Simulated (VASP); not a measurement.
## VASP on VSi2: levels and jobs varied

Several runs on VSi2, each with its own level, job or cell. The steps: reference run, density, ELF and potential (RPBE + D3(BJ)), full relaxation (PBEsol, cell expanded, through ASE) and relaxing cell and atoms (SCAN + U, atoms displaced, through ASE), changed input. The start is a computed cell from the Materials Project.

Program: VASP 6.6.1. Level of theory: PBE, spin-polarised from a ferromagnetic start; plane waves and PAW (V_sv, Si), in the first sound run; inputs show where later runs differ. Results are calculated unless marked as measured.

## 1. The starting structure

It takes space group P6_222 (No. 180, hexagonal). The conventional cell has a = 4.535 Å, b = 4.535 Å, c = 6.319 Å, α = 90.00°, β = 90.00°, γ = 120.00°. Nearest to V lie 10 Si at 2.49 to 2.65 Å. Si has 5 Si at 2.46 to 2.65 Å and 5 V at 2.49 to 2.65 Å nearest. Farther neighbours are not listed.

Structure file:

```
V Si
1.0
     4.53480    0.00000    0.00000
    -2.26740    3.92725    0.00000
     0.00000    0.00000    6.31890
V Si
3 6
Direct
  0.50000 0.00000 0.50000
  0.50000 0.50000 0.83333
  0.00000 0.50000 0.16667
  0.32499 0.16249 0.16667
  0.83751 0.16249 0.83333
  0.16249 0.32499 0.50000
  0.67501 0.83751 0.16667
  0.16249 0.83751 0.83333
  0.83751 0.67501 0.50000
```

## 2. Reference run

A single point gives energy, forces and stress at these settings. PBE, the usual starting point, adds the gradient of the density.

The input, INCAR:

```
SYSTEM = VSi2
PREC = Accurate
ENCUT = 400
EDIFF = 1E-06
NELM = 100
ISMEAR = -1
SIGMA = 0.05
LREAL = .FALSE.
ALGO = Normal
GGA = PE
NBANDS = 45
ISPIN = 2
MAGMOM = 2 2 2 0 0 0 0 0 0
LMAXMIX = 4
LORBIT = 11
LWAVE = .FALSE.
LCHARG = .FALSE.
KPAR = 4
ISIF = 2
```

The input, POSCAR:

```
VSi2
1.0
    4.5347995798      0.0000000000      0.0000000000
   -2.2673997899      3.9272516372      0.0000000000
    0.0000000000      0.0000000000      6.3189006300
V Si
3 6
Direct
    0.5000000000      0.0000000000      0.5000000000
    0.5000000000      0.5000000000      0.8333333333
    0.0000000000      0.5000000000      0.1666666667
    0.3249864500      0.1624932250      0.1666666667
    0.8375067750      0.1624932250      0.8333333333
    0.1624932250      0.3249864500      0.5000000000
    0.6750135500      0.8375067750      0.1666666667
    0.1624932250      0.8375067750      0.8333333333
    0.8375067750      0.6750135500      0.5000000000
```

The input, KPOINTS:

```
Automatic mesh
0
Gamma
7 7 4
0 0 0
```

PAW data sets: V_sv and Si (PBE family, release 64).

On the command line:

```sh
$ mpirun -np 4 vasp_std
```

What it wrote:

```text
[banner, memory and clock lines left out]
running    4 mpi-ranks, on    1 nodes
 distrk:  each k-point on    1 cores,    4 groups
 distr:  one band on    1 cores,    1 groups

 POSCAR found type information on POSCAR V Si
 POSCAR found :  2 types and       9 ions
 LDA part: xc-table for (Slater+PW92), standard interpolation
 POSCAR, INCAR and KPOINTS ok, starting setup
 FFT: planning ... GRIDC
 FFT: planning ... GRID_SOFT
 FFT: planning ... GRID
 WAVECAR not read
 entering main loop
       N       E                     dE             d eps       ncg     rms          rms(c)
DAV:   1     0.594213065632E+03    0.59421E+03   -0.28843E+04  4704   0.115E+03
DAV:   2    -0.305282178223E+02   -0.62474E+03   -0.60115E+03  4430   0.389E+02
DAV:   3    -0.685636613199E+02   -0.38035E+02   -0.36604E+02  5625   0.949E+01
DAV:   4    -0.694113331173E+02   -0.84767E+00   -0.84251E+00  5368   0.136E+01
DAV:   5    -0.694262980572E+02   -0.14965E-01   -0.14946E-01  5235   0.198E+00    0.448E+01
DAV:   6    -0.686278101450E+02    0.79849E+00   -0.90963E+01  5562   0.555E+01    0.219E+01
DAV:   7    -0.648339296881E+02    0.37939E+01   -0.52493E+01  5465   0.470E+01    0.170E+01
DAV:   8    -0.639287799677E+02    0.90515E+00   -0.38336E+00  5265   0.113E+01    0.609E+00
DAV:   9    -0.638707669975E+02    0.58013E-01   -0.42921E-01  5617   0.342E+00    0.175E+00
DAV:  10    -0.638697874859E+02    0.97951E-03   -0.14510E-02  5277   0.602E-01    0.628E-01
DAV:  11    -0.638689554512E+02    0.83203E-03   -0.73629E-03  5183   0.460E-01    0.298E-01
DAV:  12    -0.638688318019E+02    0.12365E-03   -0.88712E-04  4999   0.194E-01    0.106E-01
DAV:  13    -0.638688124514E+02    0.19350E-04   -0.18021E-04  5526   0.690E-02    0.322E-02
DAV:  14    -0.638688221745E+02   -0.97231E-05   -0.28414E-05  5531   0.301E-02    0.152E-02
DAV:  15    -0.638688218265E+02    0.34796E-06   -0.17907E-06  3540   0.877E-03
   1 F= -.63868822E+02 E0= -.63846423E+02  d E =-.447982E-01  mag=     0.0024
```

Elapsed: 55 s, on 4 MPI ranks of AMD EPYC 7R43, shared host; peak memory 1 GiB.

The logs omit lines about the potential files and the build; timing stands in the text.

OUTCAR, selected parts (step 2):

```text
ion  position               nearest neighbor table
   1  0.500  0.000  0.500-   4 2.49   5 2.49   7 2.49   8 2.49   6 2.60   6 2.60   9 2.60   9 2.60
                             6 2.65   9 2.65
   2  0.500  0.500  0.833-   6 2.49   9 2.49   7 2.49   4 2.49   8 2.60   5 2.60   8 2.60   5 2.60
                             8 2.65   5 2.65
   3  0.000  0.500  0.167-   6 2.49   9 2.49   8 2.49   5 2.49   4 2.60   7 2.60   4 2.60   7 2.60
                             7 2.65   4 2.65
   4  0.325  0.162  0.167-   6 2.46   8 2.46   1 2.49   2 2.49   7 2.55   3 2.60   3 2.60   3 2.65
                             7 2.65   7 2.65   9 3.05   5 3.05   9 3.14   5 3.14
   5  0.838  0.162  0.833-   6 2.46   7 2.46   1 2.49   3 2.49   8 2.55   2 2.60   2 2.60   2 2.65
                             8 2.65   8 2.65   9 3.05   4 3.05   9 3.14   4 3.14
   6  0.162  0.325  0.500-   4 2.46   5 2.46   2 2.49   3 2.49   9 2.55   1 2.60   1 2.60   1 2.65
                             9 2.65   9 2.65   8 3.05   7 3.05   7 3.14   8 3.14
   7  0.675  0.838  0.167-   9 2.46   5 2.46   1 2.49   2 2.49   4 2.55   3 2.60   3 2.60   3 2.65
                             4 2.65   4 2.65   6 3.05   8 3.05   6 3.14   8 3.14
   8  0.162  0.838  0.833-   9 2.46   4 2.46   1 2.49   3 2.49   5 2.55   2 2.60   2 2.60   2 2.65
                             5 2.65   5 2.65   6 3.05   7 3.05   6 3.14   7 3.14
   9  0.838  0.675  0.500-   7 2.46   8 2.46   2 2.49   3 2.49   6 2.55   1 2.60   1 2.60   1 2.65
                             6 2.65   6 2.65   5 3.05   4 3.05   5 3.14   4 3.14

  LATTYP: Found a hexagonal cell.
 ALAT       =     4.5347995798
 C/A-ratio  =     1.3934244543

 Subroutine GETGRP returns: Found 12 space group operations
 (whereof  4 operations were pure point group operations)

The static configuration has the point symmetry D_2 .
 The point group associated with its full space group is D_6 .

 Found     24 irreducible k-points:

   k-points           NKPTS =     24   k-points in BZ     NKDIM =     24   number of bands    NBANDS=     45

   dimension x,y,z NGX =    30 NGY =   30 NGZ =   42
   dimension x,y,z NGXF=    60 NGYF=   60 NGZF=   84

   ENCUT  =  400.0 eV  29.40 Ry    5.42 a.u.   7.40  7.40 10.30*2*pi/ulx,y,z

   NELECT =      63.0000    total number of electrons

 k-points in reciprocal lattice and weights: Automatic mesh
   0.00000000  0.00000000  0.00000000       0.005
   0.14285714  0.00000000  0.00000000       0.031
   0.28571429  0.00000000  0.00000000       0.031
   0.42857143 -0.00000000  0.00000000       0.031
   0.14285714  0.14285714  0.00000000       0.031
   0.28571429  0.14285714  0.00000000       0.061
   0.42857143  0.14285714  0.00000000       0.031
   0.28571429  0.28571429  0.00000000       0.031
   0.00000000  0.00000000  0.25000000       0.010
[...]
0.42857143  0.14285714  0.50000000       0.031
   0.28571429  0.28571429  0.50000000       0.031

 average (electrostatic) potential at core
       1 -68.7095       2 -68.7095       3 -68.7095       4 -77.9379       5 -77.9379
       6 -77.9379       7 -77.9379       8 -77.9379       9 -77.9379

 E-fermi :  11.5050

 spin component 1
 k-point     1 :       0.0000    0.0000    0.0000
  band No.  band energies     occupation
    ...
     28       9.3673      1.00000
     29       9.3673      1.00000
     30       9.6794      1.00000
     31       9.6794      1.00000
     32       9.7886      1.00000
     33      11.8860      0.00049
     34      13.6545      0.00000
     35      13.9951      0.00000
     36      13.9951      0.00000
     37      14.0429      0.00000
    ...

 k-point     2 :       0.1429    0.0000    0.0000
  band No.  band energies     occupation
    ...
     28       9.5327      1.00000
     29       9.7673      1.00000
     30       9.8040      1.00000
     31       9.9061      1.00000
     32       9.9998      1.00000
     33      11.8369      0.00131
     34      13.3166      0.00000
     35      13.6753      0.00000
     36      13.7076      0.00000
     37      13.7588      0.00000
    ...

 k-point     3 :       0.2857    0.0000    0.0000
  band No.  band energies     occupation
    ...
     28       9.9114      1.00000
     29      10.2511      1.00000
     30      10.3368      1.00000
     31      10.6726      1.00000
     32      10.7253      1.00000
     33      11.5683      0.22012
     34      13.0503      0.00000
     35      13.1890      0.00000
     36      13.3450      0.00000
     37      13.4350      0.00000
    ...

 k-point     4 :       0.4286   -0.0000    0.0000
  band No.  band energies     occupation
    ...
     28      10.0807      1.00000
     29      10.7152      1.00000
     30      10.9174      0.99999
     31      11.3697      0.93746
     32      11.4308      0.81529
     33      11.7588      0.00621
     34      12.6534      0.00000
     35      13.0001      0.00000
     36      13.0836      0.00000
     37      13.6522      0.00000
    ...

 k-point     5 :       0.1429    0.1429    0.0000
  band No.  band energies     occupation
    ...
     28       9.7555      1.00000
     29       9.7622      1.00000
     30      10.2715      1.00000
     31      10.4167      1.00000
     32      10.5855      1.00000
     33      11.6608      0.04244
     34      13.0763      0.00000
     35      13.3643      0.00000
     36      13.4015      0.00000
     37      13.4778      0.00000
    ...

 k-point     6 :       0.2857    0.1429    0.0000
  band No.  band energies     occupation
    ...
     28       9.9893      1.00000
     29      10.2143      1.00000
     30      10.7532      1.00000
     31      11.1325      0.99942
     32      11.4098      0.87045
     33      11.5610      0.24612
     34      12.9077      0.00000
     35      13.0807      0.00000
     36      13.1563      0.00000
     37      13.3598      0.00000
    ...

  Total        2.0367349      2.0367349      3.0287818      0.0000000      0.0000000      0.0000000
  in kB       28.9972453     28.9972453     43.1211378      0.0000000      0.0000000      0.0000000
  external PRESSURE =      33.7052095 kB  Pullay stress =       0.0000000 kB

  energy-cutoff  :      400.00
  volume of cell :      112.54
      direct lattice vectors                 reciprocal lattice vectors
     4.534799580  0.000000000  0.000000000     0.220516912  0.127315499  0.000000000
    -2.267399790  3.927251637  0.000000000     0.000000000  0.254630997  0.000000000
     0.000000000  0.000000000  6.318900630     0.000000000  0.000000000  0.158255377

 POSITION                                       TOTAL-FORCE (eV/Angst)
 -----------------------------------------------------------------------------------
      2.26740      0.00000      3.15945         0.000000     -0.000000     -0.000000
      1.13370      1.96363      5.26575         0.000000     -0.000000      0.000000
     -1.13370      1.96363      1.05315         0.000000     -0.000000     -0.000000
      1.10531      0.63815      1.05315         0.058633      0.033852     -0.000000
      3.42949      0.63815      5.26575        -0.058633      0.033852      0.000000
      0.00000      1.27630      3.15945         0.000000      0.067704     -0.000000
      1.16209      3.28910      1.05315        -0.058633     -0.033852     -0.000000
     -1.16209      3.28910      5.26575         0.058633     -0.033852      0.000000
      2.26740      2.65095      3.15945        -0.000000     -0.067704      0.000000
 -----------------------------------------------------------------------------------
    total drift:                               -0.000000      0.000000      0.000001

  FREE ENERGIE OF THE ION-ELECTRON SYSTEM (eV)
  ---------------------------------------------------
  free  energy   TOTEN  =       -63.8688218265 eV

  energy  without entropy=      -63.8240236526  energy(sigma->0) =      -63.84642274

 total charge
# of ion       s       p       d       tot
------------------------------------------
    1        2.238   6.238   3.256  11.733
    2        2.238   6.238   3.256  11.733
    3        2.238   6.238   3.256  11.733
    4        0.753   0.901   0.000   1.654
    5        0.753   0.901   0.000   1.654
    6        0.753   0.901   0.000   1.654
    7        0.753   0.901   0.000   1.654
    8        0.753   0.901   0.000   1.654
    9        0.753   0.901   0.000   1.654
--------------------------------------------------
tot         11.228  24.122   9.769  45.119

 magnetization (x)
# of ion       s       p       d       tot
------------------------------------------
    1        0.000   0.000   0.002   0.002
    2        0.000   0.000   0.002   0.002
    3        0.000   0.000   0.002   0.002
    4       -0.000  -0.000   0.000  -0.000
    5       -0.000  -0.000   0.000  -0.000
    6       -0.000  -0.000   0.000  -0.000
    7       -0.000  -0.000   0.000  -0.000
    8       -0.000  -0.000   0.000  -0.000
    9       -0.000  -0.000   0.000  -0.000
--------------------------------------------------
tot         -0.000  -0.000   0.005   0.004

[... 6 further parts left out ...]
```

The moments of the start collapse, so the state is non-magnetic; other starts or orders were not tried. LASPH is off, so gradient terms of the non-spherical density inside the spheres are left out; for open d or f shells this can shift gaps and moments. At this level the cell is under a pressure of 3.4 GPa, so at these settings it is away from equilibrium.

Numbers from this step:

```
SCF cycles                                        : 15
electrons                                         : 63
bands                                             : 45
irreducible k-points                              : 24
symmetry operations                               : 12
free energy (TOTEN)                               : -63.8688 eV
energy at zero smearing                           : -63.8464 eV
Fermi energy                                      : 11.51 eV
pressure                                          : 3.371 GPa
moment of the cell, from the last line of the log : 0 μB
metallic                                          : yes
```

Spin moment in the PAW sphere by atom:

| atom | spin moment in the PAW sphere (μB) |
| --- | --- |
| V1 | 0.0020 |
| V2 | 0.0020 |
| V3 | 0.0020 |
| Si4 | 0.0000 |
| Si5 | 0.0000 |
| Si6 | 0.0000 |
| Si7 | 0.0000 |
| Si8 | 0.0000 |
| Si9 | 0.0000 |

Force by atom:

| atom | x (eV/Å) | y (eV/Å) | z (eV/Å) | size |
| --- | --- | --- | --- | --- |
| V1 | 0.0000 | 0.0000 | 0.0000 | 0.0000 |
| V2 | 0.0000 | 0.0000 | 0.0000 | 0.0000 |
| V3 | 0.0000 | 0.0000 | 0.0000 | 0.0000 |
| Si4 | 0.0586 | 0.0339 | 0.0000 | 0.0677 |
| Si5 | -0.0586 | 0.0339 | 0.0000 | 0.0677 |
| Si6 | 0.0000 | 0.0677 | 0.0000 | 0.0677 |
| Si7 | -0.0586 | -0.0339 | 0.0000 | 0.0677 |
| Si8 | 0.0586 | -0.0339 | 0.0000 | 0.0677 |
| Si9 | 0.0000 | -0.0677 | 0.0000 | 0.0677 |

The pressure is 3.37 GPa and the largest force 0.068 eV/Å, so the cell is not at a minimum at these settings.

[end of part 1 of 3]

[Lines on the potential files, build, host, timing and source positions are cut from VASP's logs without a mark.]

[Logs are printed without paths, hosts, clocks, repeated set-up lines and the standing remarks that a program may print on its own settings, such as how far it seeks lower states.]

[Hosts, paths, dates, database ids (printed as entryN), source tags and the programs' standing remarks are cut or masked in the printed files.]

[A measured line is paired with the nearest computed mode of its activity, which favours agreement.]

[In band tables of VASP the shares of atoms and orbitals are scaled to a sum of 1 inside the atoms' spheres.]
